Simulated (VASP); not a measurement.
# Lattice of BiTeBr, functional by functional, part 2 of 2

How much does the relaxed cell of BiTeBr depend on the functional? The starting structure is a computed structure from the Materials Project. The first relaxation on each setting starts from this cell expanded by 3 % in volume.

VASP 6.6.1.

Results so far: PBEsol 34.31 Å³ an atom; LDA 32.61 Å³ an atom; PBE 39.02 Å³ an atom.

## (5) Relaxation with PBEsol + D3(BJ)

Level of this step: PBEsol with D3(BJ); plane waves and PAW (Bi_d, Te, Br) (VASP).

D3 with Becke-Johnson damping keeps a finite attraction at short range. This run starts from the cell of an earlier relaxation, which isn't shown; the restart sets up the plane waves anew.

File INCAR:

```
SYSTEM = BiTeBr
PREC = Accurate
ENCUT = 450
EDIFF = 1E-06
NELM = 100
ISMEAR = 0
SIGMA = 0.03
LREAL = .FALSE.
ALGO = Normal
GGA = PS
IVDW = 12
NBANDS = 20
LORBIT = 11
LWAVE = .FALSE.
LCHARG = .FALSE.
KPAR = 2
IBRION = 2
NSW = 50
ISIF = 3
EDIFFG = -0.004
```

File POSCAR:

```
BiTeBr
1.0
    4.2012533237      0.0000000000      0.0000000000
   -2.1006266619      3.6383921061      0.0000000000
    0.0000000000      0.0000000000      6.2476640987
Bi Te Br
1 1 1
Direct
    0.0000000000      0.0000000000      0.0068875923
    0.3333333333      0.6666666667      0.2870341723
    0.6666666667      0.3333333333      0.7060782353
```

File KPOINTS:

```
Automatic mesh
0
Gamma
6 6 4
0 0 0
```

Potentials, in the order of the species: Bi_d, Te and Br (PBE family, release 64).

On the command line:

```console
mpirun -np 2 vasp_std
```

The log of the run:

```text
[banner, memory and clock lines left out]
running    2 mpi-ranks, on    1 nodes
[...]
[... a notice as in an earlier step ...]

 LDA part: xc-table for (Slater+PW92), standard interpolation
 POSCAR, INCAR and KPOINTS ok, starting setup
[...]
entering main loop
       N       E                     dE             d eps       ncg     rms          rms(c)
DAV:   1     0.219066320454E+03    0.21907E+03   -0.11949E+04   960   0.120E+03
DAV:   2     0.845947653001E+01   -0.21061E+03   -0.20349E+03  1096   0.312E+02
DAV:   3    -0.107435352487E+02   -0.19203E+02   -0.18980E+02  1220   0.104E+02
DAV:   4    -0.112578898246E+02   -0.51435E+00   -0.51385E+00  1112   0.197E+01
[...]
DAV:  10    -0.110461998223E+02    0.10176E-04   -0.18567E-04  1264   0.810E-02    0.431E-02
DAV:  11    -0.110462190488E+02   -0.19226E-04   -0.56994E-05  1092   0.384E-02    0.179E-02
DAV:  12    -0.110462185407E+02    0.50808E-06   -0.48310E-06  1096   0.140E-02
   1 F= -.12141245E+02 E0= -.12141245E+02  d E =-.121412E+02
[...]
reached required accuracy - stopping structural energy minimisation
```

Run time: 22 s. Hardware: 2 MPI ranks of AMD EPYC 7R43, shared host; peak memory 0.4 GiB; 42 s of CPU time.

OUTCAR, selected parts (step 5):

```text
 Edisp (eV)   -1.09503

  Total       0.00111     0.00111     0.00260    -0.00000     0.00000     0.00000
  in kB       0.01870     0.01870     0.04355    -0.00000     0.00000     0.00000
  external pressure =        0.03 kB  Pullay stress =        0.00 kB

 POSITION                                       TOTAL-FORCE (eV/Angst)
 -----------------------------------------------------------------------------------
      0.00000      0.00000      0.04303         0.000000     -0.000000      0.003234
     -0.00000      2.42559      1.79329        -0.000000      0.000000     -0.000030
      2.10063      1.21280      4.41134         0.000000     -0.000000     -0.003203
 -----------------------------------------------------------------------------------
    total drift:                                0.000000     -0.000000     -0.000285

  FREE ENERGIE OF THE ION-ELECTRON SYSTEM (eV)
  ---------------------------------------------------
  free  energy   TOTEN  =       -12.1412451176 eV

  energy  without entropy=      -12.1412451176  energy(sigma->0) =      -12.14124512

[... 2 parts as in an earlier step ...]

[... 2 further parts left out ...]
[key lines of the parts left out:]
E-fermi :   4.8510
```

With PBEsol + D3(BJ) the relaxed cell holds 31.834 Å³ an atom, -12.78 % against the starting cell, with a = 4.201 Å and c = 6.248 Å. That is -7.23 % from PBEsol. Pressures at 0.985 and 1.015 times this volume, from two more relaxations that aren't shown, give a bulk modulus of 32.3 GPa.

## (6) Relaxation with r2SCAN

r2SCAN adds the kinetic-energy density, costs more than a GGA and is run with LASPH.

Edit INCAR of step 5 so:

```diff
@@ -9,4 +9,4 @@
 ALGO = Normal
-GGA = PS
-IVDW = 12
+METAGGA = R2SCAN
+LASPH = .TRUE.
 NBANDS = 20
```

File POSCAR:

```
BiTeBr
1.0
    4.3522974817      0.0000000000      0.0000000000
   -2.1761487409      3.7692001840      0.0000000000
    0.0000000000      0.0000000000      6.8751812991
Bi Te Br
1 1 1
Direct
    0.0000000000      0.0000000000      0.0061479500
    0.3333333333      0.6666666667      0.2609319900
    0.6666666667      0.3333333333      0.7329200600
```

KPOINTS is that of step 5.

On the command line:

```console
mpirun -np 2 vasp_std
```

The log of the run:

```text
[banner, memory and clock lines left out]
running    2 mpi-ranks, on    1 nodes
[...]
[... a notice as in an earlier step ...]

 LDA part: xc-table for (None), standard interpolation
 POSCAR, INCAR and KPOINTS ok, starting setup
[...]
entering main loop
       N       E                     dE             d eps       ncg     rms          rms(c)
DAV:   1     0.129773935393E+03    0.12977E+03   -0.12053E+04   960   0.118E+03
DAV:   2    -0.847034161263E+02   -0.21448E+03   -0.20698E+03  1116   0.307E+02
DAV:   3    -0.104448138633E+03   -0.19745E+02   -0.19506E+02  1184   0.105E+02
DAV:   4    -0.105030638111E+03   -0.58250E+00   -0.58182E+00  1120   0.215E+01
[...]
DAV:  12    -0.988441850389E+02   -0.68872E-05   -0.31652E-05  1512   0.459E-02    0.143E-02
DAV:  13    -0.988441863249E+02   -0.12860E-05   -0.30146E-06   928   0.152E-02    0.805E-03
DAV:  14    -0.988441862783E+02    0.46541E-07   -0.16645E-06   676   0.130E-02
   1 F= -.98844186E+02 E0= -.98844186E+02  d E =-.988442E+02
[... from here on, the cycles between the ionic steps are left out ...]
   2 F= -.98850713E+02 E0= -.98850713E+02  d E =-.652704E-02
   3 F= -.98854067E+02 E0= -.98854067E+02  d E =-.988110E-02
   5 F= -.98854092E+02 E0= -.98854092E+02  d E =-.285748E-04
   7 F= -.98854096E+02 E0= -.98854096E+02  d E =-.325064E-04
   9 F= -.98854100E+02 E0= -.98854100E+02  d E =-.486434E-05
  11 F= -.98854098E+02 E0= -.98854098E+02  d E =-.283722E-05
  13 F= -.98854101E+02 E0= -.98854101E+02  d E =-.506027E-05
  15 F= -.98854107E+02 E0= -.98854107E+02  d E =-.623438E-05
  17 F= -.98854097E+02 E0= -.98854097E+02  d E =0.323535E-05
  19 F= -.98854106E+02 E0= -.98854106E+02  d E =-.530144E-05
  21 F= -.98854106E+02 E0= -.98854106E+02  d E =-.556444E-05
  23 F= -.98854106E+02 E0= -.98854106E+02  d E =-.551583E-05
  25 F= -.98854112E+02 E0= -.98854112E+02  d E =-.593260E-05
  26 F= -.98854116E+02 E0= -.98854116E+02  d E =-.425339E-05
[...]
hard stop encountered!  aborting job ...
[...]
|     The electronic self-consistency was not achieved in the given           |
[...]
soft stop encountered!  aborting job ...
  27 F= -.98854128E+02 E0= -.98854128E+02  d E =-.305572E-14
 deleting file STOPCAR
```

Elapsed: 20 min, on 2 MPI ranks; peak memory 0.4 GiB.

The run was stopped at its time limit, after 27 ionic steps.

## (7) Relaxation with r2SCAN + rVV10

rVV10 adds a nonlocal correlation energy for dispersion.

Edit INCAR of step 6 so:

```diff
@@ -10,2 +10,6 @@
 METAGGA = R2SCAN
+LUSE_VDW = .TRUE.
+IVDW_NL = 2
+BPARAM = 11.95
+CPARAM = 0.0093
 LASPH = .TRUE.
```

POSCAR is that of step 6.

KPOINTS is that of step 6.

On the command line:

```console
mpirun -np 2 vasp_std
```

The log of the run:

```text
[banner, memory and clock lines left out]
running    2 mpi-ranks, on    1 nodes
[...]
|                                                                             |
|               ----> ADVICE to this user running VASP <----                  |
|                                                                             |
|     You have switched on vdW-DFT.                                           |
|     This routine was written and supplied by Jiri Klimes. We recommend      |
|     that you carefully read and cite the following publications:            |
|       J. Klimes, D.R. Bowler, A. Michelides                                 |
|          J. Phys.: Cond Matt. 22 022201 (2010)                              |
|       J. Klimes, D.R. Bowler, A. Michelides                                 |
|          Phys. Rev. B. 83, 195131 (2011)                                    |
|     and references therein.                                                 |
|                                                                             |

[...]
1 F= -.98014372E+02 E0= -.98014372E+02  d E =-.980144E+02
[... from here on, the cycles between the ionic steps are left out ...]
   2 F= -.98029897E+02 E0= -.98029897E+02  d E =-.155252E-01
   3 F= -.98037120E+02 E0= -.98037120E+02  d E =-.227478E-01
   4 F= -.98038621E+02 E0= -.98038621E+02  d E =-.150096E-02
   5 F= -.98040014E+02 E0= -.98040014E+02  d E =-.289439E-02
   6 F= -.98041353E+02 E0= -.98041353E+02  d E =-.133811E-02
   7 F= -.98044154E+02 E0= -.98044154E+02  d E =-.413961E-02
   8 F= -.98043990E+02 E0= -.98043990E+02  d E =-.397566E-02
   9 F= -.98045078E+02 E0= -.98045078E+02  d E =-.506382E-02
  10 F= -.98045361E+02 E0= -.98045361E+02  d E =-.283240E-03
  11 F= -.98045383E+02 E0= -.98045383E+02  d E =-.304359E-03
  12 F= -.98045495E+02 E0= -.98045495E+02  d E =-.112119E-03
  13 F= -.98045527E+02 E0= -.98045527E+02  d E =-.144844E-03
  14 F= -.98045526E+02 E0= -.98045526E+02  d E =-.143305E-03
  15 F= -.98045527E+02 E0= -.98045527E+02  d E =-.144300E-03
  16 F= -.98045528E+02 E0= -.98045528E+02  d E =-.145255E-03
  17 F= -.98045542E+02 E0= -.98045542E+02  d E =-.140259E-04
[...]
hard stop encountered!  aborting job ...
[...]
soft stop encountered!  aborting job ...
  18 F= -.98045543E+02 E0= -.98045543E+02  d E =-.853413E-20
 deleting file STOPCAR
```

It took 20 min on 2 MPI ranks; peak memory 0.75 GiB.

The run was stopped at its time limit, after 18 ionic steps.

## (8) Relaxation with rev-vdW-DF2

rev-vdW-DF2 revises the exchange of vdW-DF2 for solids. This run starts from the cell of an earlier relaxation, which isn't shown; the restart sets up the plane waves anew.

Edit INCAR of step 7 so:

```diff
@@ -9,7 +9,8 @@
 ALGO = Normal
-METAGGA = R2SCAN
+GGA = MK
+AGGAC = 0
 LUSE_VDW = .TRUE.
-IVDW_NL = 2
-BPARAM = 11.95
-CPARAM = 0.0093
+PARAM1 = 0.1234
+PARAM2 = 0.711357
+ZAB_VDW = -1.8867
 LASPH = .TRUE.
```

File POSCAR:

```
BiTeBr
1.0
    4.3014820885      0.0000000000      0.0000000000
   -2.1507410443      3.7251927626      0.0000000000
    0.0000000000      0.0000000000      6.5362020157
Bi Te Br
1 1 1
Direct
    0.0000000000      0.0000000000      0.0071762268
    0.3333333333      0.6666666667      0.2753514079
    0.6666666667      0.3333333333      0.7174723653
```

KPOINTS is that of step 7.

On the command line:

```console
mpirun -np 2 vasp_std
```

The log of the run:

```text
[banner, memory and clock lines left out]
running    2 mpi-ranks, on    1 nodes
[...]
[... a notice as in an earlier step ...]

 [... a notice as in an earlier step ...]

 LDA part: xc-table for (Slater+PW92), standard interpolation
 POSCAR, INCAR and KPOINTS ok, starting setup
[...]
entering main loop
       N       E                     dE             d eps       ncg     rms          rms(c)
DAV:   1     0.226093886774E+03    0.22609E+03   -0.12055E+04   960   0.118E+03
DAV:   2     0.154548453487E+02   -0.21064E+03   -0.20375E+03  1112   0.301E+02
DAV:   3    -0.377294500569E+01   -0.19228E+02   -0.18963E+02  1144   0.103E+02
DAV:   4    -0.432748414769E+01   -0.55454E+00   -0.55396E+00  1140   0.205E+01
[...]
DAV:  10    -0.403713151661E+01   -0.26252E-04   -0.26174E-04  1292   0.100E-01    0.636E-02
DAV:  11    -0.403717216254E+01   -0.40646E-04   -0.80745E-05  1100   0.508E-02    0.199E-02
DAV:  12    -0.403717163212E+01    0.53043E-06   -0.37395E-06  1092   0.143E-02
   1 F= -.40371716E+01 E0= -.40371716E+01  d E =-.403717E+01
[... from here on, the cycles between the ionic steps are left out ...]
   2 F= -.40371754E+01 E0= -.40371754E+01  d E =-.375736E-05
   3 F= -.40371071E+01 E0= -.40371071E+01  d E =0.644944E-04
   4 F= -.40371710E+01 E0= -.40371710E+01  d E =0.650375E-06
   5 F= -.40371742E+01 E0= -.40371742E+01  d E =-.258060E-05
   6 F= -.40371747E+01 E0= -.40371747E+01  d E =-.311673E-05
   7 F= -.40371749E+01 E0= -.40371749E+01  d E =-.323224E-05
   8 F= -.40371731E+01 E0= -.40371731E+01  d E =0.181039E-05
   9 F= -.40371721E+01 E0= -.40371721E+01  d E =0.276411E-05
  10 F= -.40371735E+01 E0= -.40371735E+01  d E =0.133954E-05
  11 F= -.40371760E+01 E0= -.40371760E+01  d E =-.247588E-05
 trial-energy change:   -0.000002  1 .order   -0.000006   -0.000008   -0.000003
 step:   0.4306(harm=  0.4306)  dis= 0.00006  next Energy=    -4.037180 (dE=-0.690E-05)
 reached required accuracy - stopping structural energy minimisation
```

Run time: 5.7 min. Hardware: 2 MPI ranks; peak memory 0.89 GiB; 11 min of CPU time.

Parts of OUTCAR (step 8):

```text
  Total        0.0114875      0.0114875      0.0090218     -0.0000000      0.0000000     -0.0000000
  in kB        0.1756639      0.1756639      0.1379591     -0.0000000      0.0000000     -0.0000000
  external PRESSURE =       0.1630956 kB  Pullay stress =       0.0000000 kB

 POSITION                                       TOTAL-FORCE (eV/Angst)
 -----------------------------------------------------------------------------------
     -0.00000     -0.00000      0.04709         0.000000      0.000000     -0.000294
     -0.00000      2.48391      1.79979        -0.000000     -0.000000      0.000946
      2.15113      1.24195      4.68938         0.000000      0.000000     -0.000652
 -----------------------------------------------------------------------------------
    total drift:                               -0.000000     -0.000000     -0.000340

  FREE ENERGIE OF THE ION-ELECTRON SYSTEM (eV)
  ---------------------------------------------------
  free  energy   TOTEN  =        -4.0371760007 eV

  energy  without entropy=       -4.0371760007  energy(sigma->0) =       -4.03717600

[... 2 parts as in an earlier step ...]

[... 2 further parts left out ...]
[key lines of the parts left out:]
E-fermi :   3.6709
```

With rev-vdW-DF2 the relaxed cell holds 34.925 Å³ an atom, -4.32 % against the starting cell, with a = 4.302 Å and c = 6.536 Å. That is +1.78 % from PBEsol.

## (9) All runs side by side

| level | ended | volume (Å³/atom) | against the starting cell (%) | a (Å) | c (Å) | bulk modulus (GPa) | pressure left (GPa) | core minutes |
| --- | --- | --- | --- | --- | --- | --- | --- | --- |
| PBEsol | converged | 34.314 | -5.99 | 4.2656 | 6.5328 | 16.5 | -0.01 | 24.2 |
| LDA | converged | 32.613 | -10.65 | 4.2335 | 6.3036 | 27.2 | 0.02 | 9.24 |
| PBE | converged | 39.019 | 6.9 | 4.349 | 7.1465 | 5.0 | 0.0 | 17.8 |
| PBEsol + D3(BJ) | converged | 31.834 | -12.78 | 4.2013 | 6.2477 | 32.3 | 0.0 | 13.2 |
| r2SCAN | cut off by time | - | - | - | - | - | - | 40.6 |
| r2SCAN + rVV10 | cut off by time | - | - | - | - | - | - | 40.6 |
| rev-vdW-DF2 | converged | 34.925 | -4.32 | 4.3023 | 6.5363 | - | 0.02 | 36.5 |

Core minutes are wall time times ranks, summed over the relaxations behind a row (those for a bulk modulus apart), on shared hosts.

## (10) What came out

| Item | Value |
| --- | --- |
| volume, PBEsol | 34.31 Å³/atom |
| volume, LDA | 32.61 Å³/atom |
| volume, PBE | 39.02 Å³/atom |
| volume, PBEsol + D3(BJ) | 31.83 Å³/atom |
| volume, rev-vdW-DF2 | 34.92 Å³/atom |

What this shows: Across 5 levels the volume of BiTeBr spans 22.6 %, from 31.83 Å³ an atom (PBEsol + D3(BJ)) to 39.02 Å³ (PBE). Adding D3(BJ) to PBEsol changes the volume by -7.2 %. The bulk modulus goes from 5.0 GPa (PBE) to 32.3 GPa (PBEsol + D3(BJ)). LASPH is on in some of these runs and off in others, which adds a little to the differences. Spin-orbit coupling is left out of all runs, which can matter with elements this heavy. The bonds form layers, and levels without a dispersion term can match their spacing only by luck. All runs keep the symmetry of the start, so they can't find a distortion of lower symmetry. No result to use came from r2SCAN and r2SCAN + rVV10. Further runs on this material are not shown.

[Lines on the potential files, build, host, timing and source positions are cut from VASP's logs without a mark.]

[Logs are printed without paths, hosts, clocks, repeated set-up lines and the standing remarks that a program may print on its own settings, such as how far it seeks lower states.]

[Hosts, paths, dates, database ids (printed as entryN), source tags and the programs' standing remarks are cut or masked in the printed files.]
